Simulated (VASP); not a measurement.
# Sc2CO (R-3m) in VASP: a series of runs, part 2 of 2

VASP 6.6.1. Earlier steps stand in the parts before.

### Step 3. Single point, r2SCAN

POSCAR

```
Sc2CO
1.0
    1.6213891600      0.9361094700      5.2900639600
   -1.6213891600      0.9361094700      5.2900639600
    0.0000000000     -1.8722189400      5.2900639600
Sc C O
2 1 1
Direct
    0.2464140400      0.2464140400      0.2464140400
    0.7535859600      0.7535859600      0.7535859600
    0.5000000000      0.5000000000      0.5000000000
    0.0000000000      0.0000000000      0.0000000000
```

INCAR.step1

```
SYSTEM = Sc2CO
PREC = Accurate ; ENCUT = 660
ISMEAR = -1 ; SIGMA = 0.05
LREAL = .FALSE. ; LASPH = .TRUE.
NELM = 120 ; NBANDS = 24
GGA = PE ; ALGO = Normal
EDIFF = 1E-5 ; LWAVE = .TRUE.
LCHARG = .FALSE. ; GGA_COMPAT = .FALSE.
```

INCAR.step2

```
SYSTEM = Sc2CO
PREC = Accurate ; ENCUT = 660
EDIFF = 1E-6 ; ISMEAR = -1
SIGMA = 0.05 ; LREAL = .FALSE.
LASPH = .TRUE. ; NELM = 120
ALGO = Normal ; ISIF = 2
LWAVE = .FALSE. ; LCHARG = .FALSE.
METAGGA = R2SCAN ; LMIXTAU = .TRUE.
NBANDS = 24 ; ISTART = 1
GGA_COMPAT = .FALSE.
```

KPOINTS

```
Automatic mesh
0
G
  6 6 6
  0 0 0
```

Potentials or basis: VASP PAW PBE potentials, release 64 (Sc_sv, C, O).

On the command line:

```console
cat potpaw_PBE.64/Sc_sv/POTCAR potpaw_PBE.64/C/POTCAR potpaw_PBE.64/O/POTCAR > POTCAR
cp INCAR.step1 INCAR
mpirun -np 1 vasp_std > vasp.out
cp INCAR.step2 INCAR
mpirun -np 1 vasp_std > vasp.out
```

OUTCAR:

```text
SYSTEM = Sc2CO
   PREC = Accurate
   ENCUT = 660
   EDIFF = 1E-6
   ISMEAR = -1
   LREAL = .FALSE.
   LASPH = .TRUE.
   NELM = 120
   ISIF = 2
   METAGGA = R2SCAN
   ISTART = 1

 ion  position               nearest neighbor table
   1  0.246  0.246  0.246-   3 2.26   3 2.26   3 2.26   4 2.33   4 2.33   4 2.33   2 3.15   2 3.15
                             2 3.15   2 3.33   2 3.33   2 3.33
   2  0.754  0.754  0.754-   3 2.26   3 2.26   3 2.26   4 2.33   4 2.33   4 2.33   1 3.15   1 3.15
                             1 3.15   1 3.33   1 3.33   1 3.33
   3  0.500  0.500  0.500-   1 2.26   1 2.26   2 2.26   2 2.26   1 2.26   2 2.26
   4  0.000  0.000  0.000-   2 2.33   2 2.33   1 2.33   1 2.33   2 2.33   1 2.33

  LATTYP: Found a trigonal (rhomboedric) cell.
 ALAT       =     5.6115933966
 COS(alpha) =     0.8330324263

  Lattice vectors:

 A1 = (   1.6213891600,   0.9361094700,   5.2900639600)
 A2 = (  -1.6213891600,   0.9361094700,   5.2900639600)
 A3 = (   0.0000000000,  -1.8722189400,   5.2900639600)

Analysis of symmetry for initial positions (statically):
=====================================================================
 Subroutine PRICEL returns:
 Original cell was already a primitive cell.

 Routine SETGRP: Setting up the symmetry group for a
 trigonal (rhombohedral) supercell.

 Subroutine GETGRP returns: Found 12 space group operations
 (whereof 12 operations were pure point group operations)
 out of a pool of 12 trial point group operations.

The static configuration has the point symmetry D_3d.

Analysis of symmetry for dynamics (positions and initial velocities):
=====================================================================
 Subroutine PRICEL returns:
 Original cell was already a primitive cell.

 Routine SETGRP: Setting up the symmetry group for a
 trigonal (rhombohedral) supercell.

 Subroutine GETGRP returns: Found 12 space group operations
 (whereof 12 operations were pure point group operations)
 out of a pool of 12 trial point group operations.

The dynamic configuration has the point symmetry D_3d.

 Subroutine INISYM returns: Found 12 space group operations
 (whereof 12 operations are pure point group operations),
 and found     1 'primitive' translations

----------------------------------------------------------------------------------------

                                     Primitive cell

  volume of cell :      48.1755

  direct lattice vectors                    reciprocal lattice vectors
     1.621389160  0.936109470  5.290063960     0.308377540  0.178041855  0.063011210
    -1.621389160  0.936109470  5.290063960    -0.308377540  0.178041855  0.063011210
     0.000000000 -1.872218940  5.290063960     0.000000000 -0.356083710  0.063011210

  length of vectors
     5.611593397  5.611593397  5.611593398     0.361615848  0.361615848  0.361615848

  position of ions in fractional coordinates (direct lattice)
     0.246414040  0.246414040  0.246414040
     0.753585960  0.753585960  0.753585960
     0.500000000  0.500000000  0.500000000
     0.000000000  0.000000000  0.000000000

  ion indices of the primitive-cell ions
   primitive index   ion index
                 1           1
                 2           2
                 3           3
[... 24 lines left out ...]
 ===========================================

 Found     32 irreducible k-points:

 Following reciprocal coordinates:
            Coordinates               Weight
  0.000000  0.000000  0.000000      1.000000
  0.166667 -0.000000  0.000000      6.000000
  0.333333 -0.000000 -0.000000      6.000000
  0.500000 -0.000000 -0.000000      3.000000
  0.166667  0.166667  0.000000      6.000000
  0.333333  0.166667 -0.000000     12.000000
[... 16 lines left out ...]
  0.500000  0.500000  0.166667      6.000000
 -0.333333  0.500000  0.166667     12.000000
 [... further k-points ...]
   k-points           NKPTS =     32   k-points in BZ     NKDIM =     32   number of bands    NBANDS=     24
   number of dos      NEDOS =    301   number of ions     NIONS =      4
   total plane-waves  NPLWV = 110592
   dimension x,y,z NGX =    48 NGY =   48 NGZ =   48
   dimension x,y,z NGXF=    96 NGYF=   96 NGZF=   96
   ions per type =               2   1   1
   NGX,Y,Z   is equivalent  to a cutoff of  14.22, 14.22, 14.22 a.u.
   NGXF,Y,Z  is equivalent  to a cutoff of  28.44, 28.44, 28.44 a.u.
 SYSTEM =  Sc2CO
   PREC   = accura    normal or accurate (medium, high low for compatibility)
   ISTART =      1    job   : 0-new  1-cont  2-samecut
   ICHARG =      0    charge: 1-file 2-atom 10-const
   ISPIN  =      1    spin polarized calculation?
   LNONCOLLINEAR =      F non collinear calculations
   LSORBIT =      F    spin-orbit coupling
   LASPH  =      T    aspherical Exc in radial PAW
   ENCUT  =  660.0 eV  48.51 Ry    6.96 a.u.  11.75 11.75 11.75*2*pi/ulx,y,z
   NELM   =    120;   NELMIN=  2; NELMDL=  0     # of ELM steps
   EDIFF  = 0.1E-05   stopping-criterion for ELM
   LREAL  =      F    real-space projection
   EDIFFG = 0.1E-04   stopping-criterion for IOM
   NSW    =      0    number of steps for IOM
   IBRION =     -1    ionic relax: 0-MD 1-quasi-New 2-CG
   NFREE  =      0    steps in history (QN), initial steepest desc. (CG)
   ISIF   =      2    stress and relaxation
   ISYM   =      2    0-nonsym 1-usesym 2-fastsym
   POTIM  = 0.5000    time-step for ionic-motion
   TEBEG  =    0.0;   TEEND  =   0.0 temperature during run
   PSTRESS=    0.0 pullay stress
   NELECT =      32.0000    total number of electrons
   NUPDOWN=      -1.0000    fix difference up-down
   EMIN   =  10.00;   EMAX   =-10.00  energy-range for DOS
   EFERMI =   0.00;   METHOD = LEGACY
   ISMEAR =    -1;   SIGMA  =   0.05  broadening in eV -4-tet -1-fermi 0-gaus
   EFERMI_NEDOS =   21; number of points for ismear=-14 and -15
   IALGO  =     38    algorithm
   IMIX   =      4    mixing-type and parameters
     AMIX     =   0.40;   BMIX     =  1.00
     AMIX_MAG =   1.60;   BMIX_MAG =  1.00
  volume/ion in A,a.u.               =      12.04        81.28
  Fermi-wavevector in a.u.,A,eV,Ry     =   1.428399  2.699282 27.760280  2.040323
  Thomas-Fermi vector in A             =   2.548465
   LORBIT       =      0    0 simple, 1 ext, 2 COOP (PROOUT), +10 PAW based schemes
   METAGGA = R2SCAN    functional components
   LHFCALC =     F    Hartree Fock is set to
   AEXX    =    0.0000 exact exchange contribution
   IVDW    =     0    specifies the selected vdW correction
   LEPSILON=     F    determine dielectric tensor
   LRPA    =     F    only Hartree local field effects (RPA)
 non-spin polarized calculation
  energy-cutoff  :      660.00
  volume of cell :       48.18
 maximum number of plane-waves:      1866
   NGX = 23   NGY = 23   NGZ = 23

 number of electron      32.0000000 magnetization

 Free energy of the ion-electron system (eV)
  ---------------------------------------------------
  ext. energy  EPLUGINS =         0.00000000
  ---------------------------------------------------
  free energy    TOTEN  =       -47.18322368 eV

  energy without entropy =      -47.18122897  energy(sigma->0) =      -47.18222633

 E-fermi :   5.5460     XC(G=0): -12.2733

 val. band max:        5.3860354330   @ k =   0.1667   0.1667   0.1667
 cond. band min:       5.5461619634   @ k =   0.5000   0.5000  -0.0000
 fundamental gap:      0.1601265304
 Fermi energy:         5.5459934758

 k-point     1 :       0.0000    0.0000    0.0000
  band No.  band energies     occupation
      1     -45.0521      2.00000
      2     -44.9726      2.00000
      3     -23.1317      2.00000
      4     -22.5441      2.00000
      5     -22.5441      2.00000
      6     -22.5208      2.00000
[... 637 lines left out ...]
     23      11.1637      0.00000
     24      11.2999      0.00000

 [... further k-points ...]

------------------------ aborting loop because EDIFF is reached ----------------------------------------

  FORCE on cell =-STRESS in cart. coord.  units (eV):
  Direction    XX          YY          ZZ          XY          YZ          ZX
  --------------------------------------------------------------------------------------
  -------------------------------------------------------------------------------------
  Total        0.0193031      0.0193031      0.0288978      0.0000000     -0.0000000      0.0000000
  in kB        0.6419663      0.6419663      0.9610578      0.0000000     -0.0000000      0.0000000
  external PRESSURE =       0.7483302 kB  Pullay stress =       0.0000000 kB

 VOLUME and BASIS-vectors are now :
 -----------------------------------------------------------------------------
  energy-cutoff  :      660.00
  volume of cell :       48.18
      direct lattice vectors                 reciprocal lattice vectors
     1.621389160  0.936109470  5.290063960     0.308377540  0.178041855  0.063011210
    -1.621389160  0.936109470  5.290063960    -0.308377540  0.178041855  0.063011210
     0.000000000 -1.872218940  5.290063960     0.000000000 -0.356083710  0.063011210

 POSITION                                       TOTAL-FORCE (eV/Angst)
 -----------------------------------------------------------------------------------
      0.00000      0.00000      3.91064        -0.000000     -0.000000     -0.010515
      0.00000      0.00000     11.95955        -0.000000      0.000000      0.010515
      0.00000      0.00000      7.93510        -0.000000     -0.000000      0.000000
      0.00000      0.00000      0.00000         0.000000     -0.000000     -0.000000
 -----------------------------------------------------------------------------------
    total drift:                                0.000000     -0.000000      0.000000

  FREE ENERGIE OF THE ION-ELECTRON SYSTEM (eV)
  ---------------------------------------------------
  free  energy   TOTEN  =       -47.1832236831 eV

  energy  without entropy=      -47.1812289746  energy(sigma->0) =      -47.18222633
```

It took 6.9 min on 1 thread of Intel Xeon (Emerald Rapids), shared host; peak memory 0.39 GiB.

What came out:

```
Free energy            : -47.1832 eV
Pressure               : 0.1 GPa
Largest force          : 0.011 eV/Å
Band gap on the k mesh : zero (bands 16 and 17 overlap by 0.03 eV)
```

Forces in eV/Å, atoms in the order of the input:
```
Sc   0.000  0.000 -0.011
Sc   0.000  0.000  0.011
C    0.000  0.000  0.000
O    0.000  0.000  0.000
```

Caveat: the k points lie up to 0.38 Å⁻¹ apart; semilocal functionals underestimate gaps, and a narrow one can read as zero; the PAW data sets were made with another functional, which shifts forces and pressure a little.

The gap in the log of VASP goes by the Fermi energy; the results here count the filled bands.